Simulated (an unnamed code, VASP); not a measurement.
# Hf11Ta24N24O22 (amorphous HfO2 against TaN(100), 5.8 A): VASP beside the unnamed code

Aim: how closely do two programs agree when they are given the same cell, functional and k mesh? Of the first pair: The structure shown is the start of the unnamed-code relaxation below; VASP solves that cell, so the two are compared at the walk's first step.

Program: the unnamed code. Level of theory: plane waves, with VASP 6.6.1 beside it; PBE. Results are calculated unless marked as measured.

## 1. The starting structure

The cell holds 81 atoms: 24 Ta, 24 N, 11 Hf and 22 O. Its edges and angles: a = 8.820 Å, b = 8.820 Å, c = 12.662 Å, α = 90.0°, β = 90.0°, γ = 90.0°. It derives from TaN (3 planes of rocksalt TaN(100)). A slab of 3 planes of rocksalt TaN(100) (starting lattice constant a = 4.41 A), 8.82 x 8.82 A in plane. 33 atoms (11 Hf, 22 O) packed at random between the slab and its periodic image at 8.5 g/cm^3 (a layer of 5.8 A) and pushed apart as soft spheres. Langevin MD at fixed cell with the MACE-MP-0b2 small potential (Batatia et al., arXiv:2401.00096), steps of 2 fs: 0.84 ps at 3200 K with the crystal held, 3200 to 1100 K in 2.4 ps with the crystal held, 1100 to 300 K in 1.2 ps with its inner planes held; soft walls kept the melt out of the crystal while it was held. Then all atoms and the cell's height relaxed. The structure's axis is c.

Structure file:

```
Ta N Hf O
1.0
     8.82000    0.00000    0.00000
     0.00000    8.82000    0.00000
     0.00000    0.00000   12.66250
Ta N Hf O
24 24 11 22
Direct
  0.99552 0.99671 0.23609
  0.97686 0.26341 0.06651
  0.24960 0.98834 0.07806
  0.25204 0.27991 0.24376
  0.98086 0.26585 0.40915
  0.26791 0.00105 0.41226
  0.99975 0.49488 0.23876
  0.98839 0.76933 0.07088
  0.23861 0.52063 0.07675
  0.25033 0.77934 0.25521
  0.01866 0.77240 0.40690
  0.23349 0.49262 0.40871
  0.49889 0.99883 0.25225
  0.48805 0.27468 0.06932
  0.73603 0.02215 0.07097
  0.75118 0.27493 0.24492
  0.48870 0.28192 0.40743
  0.76244 0.00535 0.40752
  0.50086 0.49549 0.23623
  0.49060 0.76871 0.07606
  0.74575 0.48330 0.07489
  0.74554 0.78035 0.24803
  0.51190 0.77259 0.41196
  0.74520 0.49749 0.40435
  0.24506 0.03155 0.24432
  0.23907 0.26669 0.06476
  0.98850 0.01582 0.05995
  0.00297 0.24626 0.23818
  0.24068 0.25180 0.42755
  0.01057 0.01645 0.41054
  0.24934 0.53243 0.24314
  0.24304 0.76308 0.01051
  0.99241 0.51615 0.06697
  0.99549 0.74570 0.23934
  0.26269 0.75056 0.43144
  0.99173 0.51559 0.41192
  0.74622 0.02800 0.23886
  0.73531 0.25307 0.01116
  0.49008 0.01763 0.07565
  0.49974 0.24639 0.23976
  0.73890 0.25780 0.41977
  0.51423 0.03167 0.42860
  0.75017 0.53207 0.23900
  0.74218 0.75715 0.07044
  0.49569 0.51666 0.06473
  0.49781 0.74556 0.24274
  0.76361 0.75183 0.42114
  0.49365 0.52464 0.41111
  0.22974 0.27099 0.86527
  0.66204 0.17982 0.85193
  0.07569 0.94760 0.84234
  0.22164 0.24134 0.60376
  0.93249 0.25800 0.73278
  0.28147 0.75276 0.60543
  0.61594 0.45896 0.69327
  0.54636 0.04646 0.61779
  0.33444 0.66931 0.85240
  0.72395 0.83441 0.85432
  0.80190 0.75183 0.59151
  0.13480 0.11026 0.73549
  0.51495 0.79969 0.57798
  0.29879 0.00556 0.58621
  0.46287 0.27622 0.89082
  0.74144 0.52046 0.57091
  0.23395 0.49357 0.91290
  0.76189 0.97887 0.57474
  0.00512 0.25588 0.90163
  0.68988 0.22143 0.68433
  0.56906 0.98401 0.77431
  0.72727 0.68459 0.73702
  0.98602 0.25548 0.57588
  0.15050 0.38099 0.72626
  0.76782 0.40025 0.80883
  0.03017 0.75359 0.57979
  0.86096 0.03650 0.79859
  0.94379 0.77700 0.90415
  0.41568 0.58281 0.71007
  0.45667 0.27908 0.59486
  0.24974 0.04218 0.91820
  0.52969 0.73812 0.91209
  0.20713 0.80142 0.75792
```

## 2. The unnamed code: relaxation, PBE

The unnamed code runs on its default PAW (the set named soft_2) files.

The two programs are compared at the cell with which this relaxation starts, whose forces are those of its first step.

File input.yaml:

```yaml
crystal:
  lattice:
    - [8.82, 0.0, 0.0]
    - [0.0, 8.82, 0.0]
    - [0.0, 0.0, 12.6625]
  atoms:
    - { symbol: Ta, position: [0.99552, 0.99671, 0.23609] }
    - { symbol: "N", position: [0.24506, 0.03155, 0.24432] }
    - { symbol: Ta, position: [0.97686, 0.26341, 0.06651] }
    - { symbol: "N", position: [0.23907, 0.26669, 0.06476] }
    - { symbol: Ta, position: [0.2496, 0.98834, 0.07806] }
    - { symbol: "N", position: [0.9885, 0.01582, 0.05995] }
    - { symbol: Ta, position: [0.25204, 0.27991, 0.24376] }
    - { symbol: "N", position: [0.00297, 0.24626, 0.23818] }
    - { symbol: Ta, position: [0.98086, 0.26585, 0.40915] }
    - { symbol: "N", position: [0.24068, 0.2518, 0.42755] }
    - { symbol: Ta, position: [0.26791, 0.00106, 0.41226] }
    - { symbol: "N", position: [0.01057, 0.01645, 0.41054] }
    - { symbol: Ta, position: [0.99975, 0.49488, 0.23876] }
    - { symbol: "N", position: [0.24934, 0.53243, 0.24314] }
    - { symbol: Ta, position: [0.98839, 0.76933, 0.07088] }
    - { symbol: "N", position: [0.24304, 0.76308, 0.01051] }
    - { symbol: Ta, position: [0.2386, 0.52064, 0.07675] }
    - { symbol: "N", position: [0.99241, 0.51614, 0.06697] }
    - { symbol: Ta, position: [0.25033, 0.77934, 0.25521] }
    - { symbol: "N", position: [0.99549, 0.7457, 0.23934] }
    - { symbol: Ta, position: [0.01866, 0.7724, 0.4069] }
    - { symbol: "N", position: [0.26269, 0.75056, 0.43144] }
    - { symbol: Ta, position: [0.23349, 0.49262, 0.40871] }
    - { symbol: "N", position: [0.99173, 0.51559, 0.41192] }
    - { symbol: Ta, position: [0.49889, 0.99883, 0.25225] }
    - { symbol: "N", position: [0.74622, 0.028, 0.23886] }
    - { symbol: Ta, position: [0.48805, 0.27468, 0.06932] }
    - { symbol: "N", position: [0.73531, 0.25307, 0.01116] }
    - { symbol: Ta, position: [0.73603, 0.02215, 0.07097] }
    - { symbol: "N", position: [0.49008, 0.01763, 0.07565] }
    - { symbol: Ta, position: [0.75118, 0.27493, 0.24492] }
    - { symbol: "N", position: [0.49974, 0.2464, 0.23976] }
    - { symbol: Ta, position: [0.4887, 0.28192, 0.40743] }
    - { symbol: "N", position: [0.7389, 0.2578, 0.41977] }
    - { symbol: Ta, position: [0.76244, 0.00535, 0.40752] }
    - { symbol: "N", position: [0.51423, 0.03167, 0.4286] }
    - { symbol: Ta, position: [0.50086, 0.49549, 0.23623] }
    - { symbol: "N", position: [0.75017, 0.53208, 0.239] }
    - { symbol: Ta, position: [0.4906, 0.76871, 0.07606] }
    - { symbol: "N", position: [0.74218, 0.75715, 0.07044] }
    - { symbol: Ta, position: [0.74575, 0.4833, 0.07489] }
    - { symbol: "N", position: [0.49569, 0.51665, 0.06473] }
    - { symbol: Ta, position: [0.74554, 0.78035, 0.24803] }
    - { symbol: "N", position: [0.49781, 0.74556, 0.24274] }
    - { symbol: Ta, position: [0.5119, 0.77258, 0.41196] }
    - { symbol: "N", position: [0.76361, 0.75182, 0.42114] }
    - { symbol: Ta, position: [0.7452, 0.49749, 0.40435] }
    - { symbol: "N", position: [0.49365, 0.52464, 0.41111] }
    - { symbol: Hf, position: [0.22974, 0.27099, 0.86527] }
    - { symbol: Hf, position: [0.66204, 0.17982, 0.85193] }
    - { symbol: Hf, position: [0.07569, 0.9476, 0.84234] }
    - { symbol: Hf, position: [0.22164, 0.24134, 0.60376] }
    - { symbol: Hf, position: [0.93249, 0.258, 0.73278] }
    - { symbol: Hf, position: [0.28147, 0.75276, 0.60543] }
    - { symbol: Hf, position: [0.61594, 0.45896, 0.69327] }
    - { symbol: Hf, position: [0.54636, 0.04646, 0.61779] }
    - { symbol: Hf, position: [0.33444, 0.66931, 0.8524] }
    - { symbol: Hf, position: [0.72394, 0.83441, 0.85432] }
    - { symbol: Hf, position: [0.80191, 0.75182, 0.59151] }
    - { symbol: O, position: [0.1348, 0.11026, 0.73549] }
    - { symbol: O, position: [0.51496, 0.79969, 0.57798] }
    - { symbol: O, position: [0.29879, 0.00555, 0.58621] }
    - { symbol: O, position: [0.46287, 0.27623, 0.89082] }
    - { symbol: O, position: [0.74144, 0.52047, 0.57091] }
    - { symbol: O, position: [0.23394, 0.49357, 0.9129] }
    - { symbol: O, position: [0.76189, 0.97887, 0.57474] }
    - { symbol: O, position: [0.00512, 0.25588, 0.90163] }
    - { symbol: O, position: [0.68988, 0.22143, 0.68433] }
    - { symbol: O, position: [0.56906, 0.98401, 0.77431] }
    - { symbol: O, position: [0.72727, 0.68459, 0.73702] }
    - { symbol: O, position: [0.98602, 0.25548, 0.57588] }
    - { symbol: O, position: [0.1505, 0.38099, 0.72626] }
    - { symbol: O, position: [0.76782, 0.40025, 0.80883] }
    - { symbol: O, position: [0.03017, 0.75359, 0.57979] }
    - { symbol: O, position: [0.86096, 0.0365, 0.79859] }
    - { symbol: O, position: [0.94379, 0.777, 0.90415] }
    - { symbol: O, position: [0.41568, 0.58281, 0.71007] }
    - { symbol: O, position: [0.45667, 0.27908, 0.59486] }
    - { symbol: O, position: [0.24974, 0.04218, 0.9182] }
    - { symbol: O, position: [0.52969, 0.73812, 0.91209] }
    - { symbol: O, position: [0.20713, 0.80142, 0.75792] }
kpoints:
  mp_grid: { grid: [2, 2, 1] }
hamiltonian:
  xc: pbe
scf:
  occupations: { method: fermi_dirac, width: 0.1 }
output:
  forces: true
relax:
  f_tol: 0.08
  max_steps: 90
  cell: { fix: [a, b, alpha, beta, gamma] }
```

Command:

```console
dft run input.yaml --threads 4 --pin off --max-ram 8192MiB --backend cpu --events-out ev --progress --plain --runs-dir out
```

Numbers of over 12 decimals in the logs are rounded to 6 here.

The log of the run:

```text
Engine: dft, aarch64-unknown-linux-gnu
Pseudopotentials: kind: paw
Pseudopotential: Ta, paw, valence charge 13, recommended cutoff 420 eV (normal), Ta.paw
Pseudopotential: N, paw, valence charge 5, recommended cutoff 420 eV (normal), N.paw
Pseudopotential: Hf, paw, valence charge 26, recommended cutoff 420 eV (normal), Hf.paw
Pseudopotential: O, paw, valence charge 6, recommended cutoff 420 eV (normal), O.paw
Functional definition: PBE
  parameter kappa = 0.804
  parameter beta = 0.066725
  exchange = pbe_x(kappa = kappa, mu = beta*pi^2/3)
  correlation = pbe_c(beta = beta)
Crystal: 81 atoms, lattice volume = 985.046 Å³
Basis set: ecut = 420 eV, 19211 PW (Γ), exchange–correlation on 120×120×180 points (8 copies of the dense FFT grid, shifted against one another)
Bands: 510, of which v1, the nominal top of the filled ones, is band 425 counted from 1 (424 counted from 0)
Symmetry: 1 space group operations
Space group: P1 (ITA 1), of the structure as read, at distance tolerance 9.9e-5 Å
k-points: 4
Non-local potential: Ta, projectors of the file, l = 0: 3, l = 1: 2, l = 2: 2, l = 3: 1
Non-local potential: N, projectors of the file, l = 0: 2, l = 1: 2, l = 2: 1
Non-local potential: Hf, projectors of the file, l = 0: 3, l = 1: 2, l = 2: 2, l = 3: 3
Non-local potential: O, projectors of the file, l = 0: 2, l = 1: 2, l = 2: 1
PAW form: soft (Blöchl's): semilocal exchange-correlation on the pseudo side does not see the compensation charge
PAW one-centre angular grid: Ta, 590 points (default); XC on 64 Gauss nodes
PAW one-centre angular grid: N, 110 points (default); XC on 64 Gauss nodes
PAW one-centre angular grid: Hf, 590 points (default); XC on 64 Gauss nodes
PAW one-centre angular grid: O, 110 points (default); XC on 64 Gauss nodes
Initial density: superposition of atomic densities (neutral atoms: chi_scale 0, normalization atom), corrected by the library's trained network
Initial wavefunctions: pseudopotential atomic-orbital guess
Functional: x = pbe(κ = 0.804, μ = 0.219515), c = pbe(β = 0.066725)
SCF iter   1: F=—  HF=-433095.931045 eV  |F-HF|=—  |Δ(HF+E_count)|=         —  Δρ=8.47e-3  dr2=1.28e0  ethr=1.77e-3  ⟨swp⟩=6.2  Hψ=7730  notcnv=0  defer=9
preconditioner: auto → LDOS  [metal: Δε(μ)=0.014 eV  Ē_g=11.672 eV  σ=0.100 eV  W_gap=0.04  n_scr=318 (ndim 8)  ℏωp=28.2 eV  f_vac=0.058  D(μ)=23.57/eV (n_scr^D=144)  β→1.0]
SCF iter   2: F=—  HF=-433095.834695 eV  |F-HF|=—  |Δ(HF+E_count)|=   9.64e-2  Δρ=6.06e-3  dr2=4.48e-1  ethr=1.51e-4  ⟨swp⟩=2.0  Hψ=3732  notcnv=0  defer=46
SCF iter   3: F=—  HF=-433095.776753 eV  |F-HF|=—  |Δ(HF+E_count)|=   5.79e-2  Δρ=3.89e-3  dr2=1.52e-1  ethr=5.27e-5  ⟨swp⟩=2.0  Hψ=3560  notcnv=0  defer=46
SCF iter   4: F=—  HF=-433095.744733 eV  |F-HF|=—  |Δ(HF+E_count)|=   3.20e-2  Δρ=7.52e-4  dr2=9.20e-3  ethr=1.79e-5  ⟨swp⟩=2.0  Hψ=3342  notcnv=0  defer=30
SCF iter   5: F=—  HF=-433095.743417 eV  |F-HF|=—  |Δ(HF+E_count)|=   1.32e-3  Δρ=3.30e-4  dr2=1.32e-3  ethr=1.08e-6  ⟨swp⟩=2.0  Hψ=3236  notcnv=0  defer=30
SCF iter   6: F=—  HF=-433095.743319 eV  |F-HF|=—  |Δ(HF+E_count)|=   9.78e-5  Δρ=1.37e-4  dr2=2.07e-4  ethr=1.55e-7  ⟨swp⟩=3.0  Hψ=3209  notcnv=0  defer=30
SCF iter   7: F=—  HF=-433095.743311 eV  |F-HF|=—  |Δ(HF+E_count)|=   8.11e-6  Δρ=4.42e-5  dr2=2.50e-5  ethr=2.44e-8  ⟨swp⟩=3.0  Hψ=3195  notcnv=0  defer=30
SCF iter   8: F=—  HF=-433095.743254 eV  |F-HF|=—  |Δ(HF+E_count)|=   5.65e-5  Δρ=2.23e-5  dr2=4.91e-6  ethr=2.94e-9  ⟨swp⟩=3.0  Hψ=3871  notcnv=0  defer=30
SCF iter   9: F=—  HF=-433095.743255 eV  |F-HF|=—  |Δ(HF+E_count)|=   8.86e-7  Δρ=9.56e-6  dr2=9.16e-7  ethr=5.77e-10  ⟨swp⟩=2.2  Hψ=3225  notcnv=0  defer=30
SCF iter  10: F=—  HF=-433095.743255 eV  |F-HF|=—  |Δ(HF+E_count)|=   2.19e-7  Δρ=4.70e-6  dr2=2.07e-7  ethr=1.08e-10  ⟨swp⟩=2.0  Hψ=3247  notcnv=0  defer=30
SCF iter  11: F=-433095.743255 eV  HF=-433095.743255 eV  |F-HF|=1.25e-8  |Δ(HF+E_count)|=   1.12e-8  Δρ=2.02e-6  dr2=3.70e-8  ethr=1.18e-11  ⟨swp⟩=5.0  Hψ=6618  notcnv=0
SCF 1 converged in 11 iterations: F = -433095.743255 eV  dr2 = 3.70e-8
  greatest PAW one-centre occupation: 0.999 electrons in one spin orbital (limit 2), on the Ta atom at site 30 (counted from 0), in its partial waves of l = 0
relax step   1: F+E_penalty+E_count = -433095.74325534 eV  Δ(F+E_penalty+E_count) = +0.000e0 eV  max|allowed force component| = 1.679e0 eV/Å  Δτ_max = 0.0000 Å  P = -0.800 GPa  Ω = 985.046 Å³  fix = [a, b, alpha, beta, gamma]  reactions: a -6.126, b -0.474 GPa; alpha +0.126, beta +1.812, gamma -0.587 GPa/rad  (11 SCF iters, dr2 threshold 1.00e-7 eV, accepted)
Crystal: 81 atoms, lattice volume = 999.299 Å³
Basis set: ecut = 420 eV, 19555 PW (Γ), exchange–correlation on 120×120×180 points (8 copies of the dense FFT grid, shifted against one another)
Initial density: handed on by an earlier stage of this run
Initial wavefunctions: those handed on with the density
[...]
atom  55  Hf    -0.00166144     0.00947583     0.02119408
  atom  56  Hf     0.01504954     0.00633868     0.03007187
  atom  57  Hf    -0.00422535     0.00330017     0.02499290
  atom  58  Hf    -0.00173817     0.00314010     0.05118626
  atom  59  Hf    -0.00217788     0.01048932    -0.02735805
  atom  60  O      0.00685920    -0.00338451    -0.00072264
  atom  61  O      0.00151804     0.01231812     0.00024818
[...]
atom  68  O     -0.00270863    -0.00179663    -0.01283530
  atom  69  O     -0.01043961    -0.00421573    -0.00112947
  atom  70  O      0.03608702     0.04900635     0.00443896
  atom  71  O     -0.00196820     0.00114530    -0.00609551
  atom  72  O      0.00170946     0.00066374     0.00010425
  atom  73  O      0.00098151    -0.00646033    -0.00015772
  atom  74  O     -0.00601905     0.00479158     0.00714448
  atom  75  O      0.00677125     0.00787167    -0.00621805
  atom  76  O     -0.00015193    -0.00196747    -0.00165833
  atom  77  O      0.02206838    -0.00562763    -0.01875927
  atom  78  O     -0.03278129    -0.03794065    -0.02196674
  atom  79  O      0.01074483    -0.00816779    -0.00092125
  atom  80  O     -0.00364053    -0.01144952    -0.00141326
  atom  81  O     -0.00369563    -0.00536256     0.00436710
  max |Σ_I F_I| component: 3.30e-5 eV/Å
--- Stress (GPa, compression-positive) ---
       -7.294923      -0.410863      -1.500340
       -0.410863      -7.345642      -0.963831
       -1.500340      -0.963831       0.048585
  P = ⅓ Tr σ = -4.8640 GPa (-48.640 kbar)
--- Relaxed structure (18 steps of the walk, 16 accepted, 2 SCFs on fresh bases) ---
  F+E_penalty+E_count = -433098.86060803 eV   max|allowed force component| = 5.119e-2 eV/Å   (the final SCF, on the basis selected at the relaxed cell)
  cell:  # Å, volume = 1011.2139 Å³
    - [8.82, 0, 0]
    - [0, 8.82, 0]
    - [0, 0, 12.998878]
  atoms:
    - { symbol: Ta, position: [0.990808, 1.016574, 0.244288] }
    - { symbol: N, position: [0.241751, 0.018320, 0.239185] }
    - { symbol: Ta, position: [0.974861, 0.265785, 0.064751] }
    - { symbol: N, position: [0.242854, 0.267490, 0.087138] }
    - { symbol: Ta, position: [0.243380, 0.994666, 0.073116] }
    - { symbol: N, position: [0.990094, 0.015384, 0.068356] }
    - { symbol: Ta, position: [0.244000, 0.267989, 0.256566] }
    - { symbol: N, position: [-0.00306468, 0.265927, 0.237001] }
    - { symbol: Ta, position: [0.993340, 0.262762, 0.410377] }
    - { symbol: N, position: [0.238110, 0.274596, 0.436621] }
    - { symbol: Ta, position: [0.252311, 0.025051, 0.409198] }
    - { symbol: N, position: [0.00354615, 0.014616, 0.418500] }
    - { symbol: Ta, position: [0.995436, 0.514946, 0.241307] }
    - { symbol: N, position: [0.243066, 0.514717, 0.240982] }
    - { symbol: Ta, position: [1.007761, 0.762956, 0.066596] }
    - { symbol: N, position: [0.236625, 0.769276, -0.010127] }
    - { symbol: Ta, position: [0.239063, 0.533777, 0.072566] }
    - { symbol: N, position: [0.988164, 0.515904, 0.063877] }
    - { symbol: Ta, position: [0.242447, 0.765515, 0.228160] }
    - { symbol: N, position: [0.989822, 0.765993, 0.233758] }
    - { symbol: Ta, position: [-0.00515081, 0.766778, 0.404952] }
    - { symbol: N, position: [0.249024, 0.773453, 0.407604] }
    - { symbol: Ta, position: [0.247260, 0.515121, 0.412396] }
    - { symbol: N, position: [0.996246, 0.513839, 0.415849] }
    - { symbol: Ta, position: [0.494537, 1.013624, 0.250480] }
    - { symbol: N, position: [0.741669, 0.014505, 0.239843] }
    - { symbol: Ta, position: [0.506983, 0.266500, 0.073089] }
    - { symbol: N, position: [0.739358, 0.265848, 0.00294794] }
    - { symbol: Ta, position: [0.742062, 0.035426, 0.072468] }
    - { symbol: N, position: [0.490425, 0.012927, 0.078475] }
    - { symbol: Ta, position: [0.744022, 0.262618, 0.227385] }
    - { symbol: N, position: [0.494360, 0.263180, 0.240858] }
    - { symbol: Ta, position: [0.484212, 0.271455, 0.409354] }
    - { symbol: N, position: [0.743222, 0.263130, 0.401464] }
    - { symbol: Ta, position: [0.755320, 0.00912393, 0.407298] }
    - { symbol: N, position: [0.506572, 0.025769, 0.432062] }
    - { symbol: Ta, position: [0.491022, 0.514100, 0.243270] }
    - { symbol: N, position: [0.743182, 0.518376, 0.234800] }
    - { symbol: Ta, position: [0.475612, 0.763841, 0.071591] }
    - { symbol: N, position: [0.740486, 0.765169, 0.085651] }
    - { symbol: Ta, position: [0.742927, 0.492024, 0.077049] }
    - { symbol: N, position: [0.494127, 0.513617, 0.067394] }
    - { symbol: Ta, position: [0.743997, 0.766050, 0.252385] }
    - { symbol: N, position: [0.494315, 0.763147, 0.238851] }
    - { symbol: Ta, position: [0.500725, 0.773032, 0.411120] }
    - { symbol: N, position: [0.747796, 0.759408, 0.427050] }
    - { symbol: Ta, position: [0.746270, 0.513144, 0.403522] }
    - { symbol: N, position: [0.495747, 0.520282, 0.417334] }
    - { symbol: Hf, position: [0.233446, 0.269270, 0.864664] }
    - { symbol: Hf, position: [0.661416, 0.183290, 0.858283] }
    - { symbol: Hf, position: [0.099136, 0.926051, 0.841214] }
    - { symbol: Hf, position: [0.226264, 0.251385, 0.603651] }
    - { symbol: Hf, position: [0.941887, 0.236117, 0.731577] }
    - { symbol: Hf, position: [0.249488, 0.771132, 0.585463] }
    - { symbol: Hf, position: [0.642447, 0.448830, 0.693193] }
    - { symbol: Hf, position: [0.545454, 0.043031, 0.620286] }
    - { symbol: Hf, position: [0.349436, 0.655486, 0.851151] }
    - { symbol: Hf, position: [0.728945, 0.840180, 0.856311] }
    - { symbol: Hf, position: [0.786155, 0.753710, 0.589839] }
    - { symbol: O, position: [0.156990, 0.107355, 0.741652] }
    - { symbol: O, position: [0.493964, 0.797503, 0.580757] }
    - { symbol: O, position: [0.276425, 0.014244, 0.572434] }
    - { symbol: O, position: [0.463312, 0.254759, 0.909210] }
    - { symbol: O, position: [0.740434, 0.521493, 0.564193] }
    - { symbol: O, position: [0.240988, 0.486156, 0.918375] }
    - { symbol: O, position: [0.751276, 0.983623, 0.570952] }
    - { symbol: O, position: [0.019470, 0.249744, 0.908917] }
    - { symbol: O, position: [0.694172, 0.213802, 0.689807] }
    - { symbol: O, position: [0.573300, 0.983036, 0.772029] }
    - { symbol: O, position: [0.731038, 0.688175, 0.734813] }
    - { symbol: O, position: [0.991384, 0.249454, 0.576724] }
    - { symbol: O, position: [0.152993, 0.375251, 0.729245] }
    - { symbol: O, position: [0.796443, 0.390294, 0.804145] }
    - { symbol: O, position: [0.013438, 0.765759, 0.575338] }
    - { symbol: O, position: [0.882816, 0.021628, 0.794087] }
    - { symbol: O, position: [0.942685, 0.781471, 0.909078] }
    - { symbol: O, position: [0.449773, 0.514868, 0.752963] }
    - { symbol: O, position: [0.464825, 0.267620, 0.588166] }
    - { symbol: O, position: [0.249347, 0.044693, 0.920563] }
    - { symbol: O, position: [0.536511, 0.746799, 0.915504] }
    - { symbol: O, position: [0.223778, 0.780311, 0.748991] }
```

The job ended after 33 min (4 threads of Arm Neoverse V2, shared host; peak memory 5.6 GiB).

[end of part 1 of 2]

[Lines on the potential files, build, host, timing and source positions are cut from VASP's logs without a mark.]

[Logs are printed without paths, hosts, clocks, repeated set-up lines and the standing remarks that a program may print on its own settings, such as how far it seeks lower states.]

[Hosts, paths, dates, database ids (printed as entryN), source tags and the programs' standing remarks are cut or masked in the printed files.]

[VASP runs that did not converge can be left out without a line of their own.]
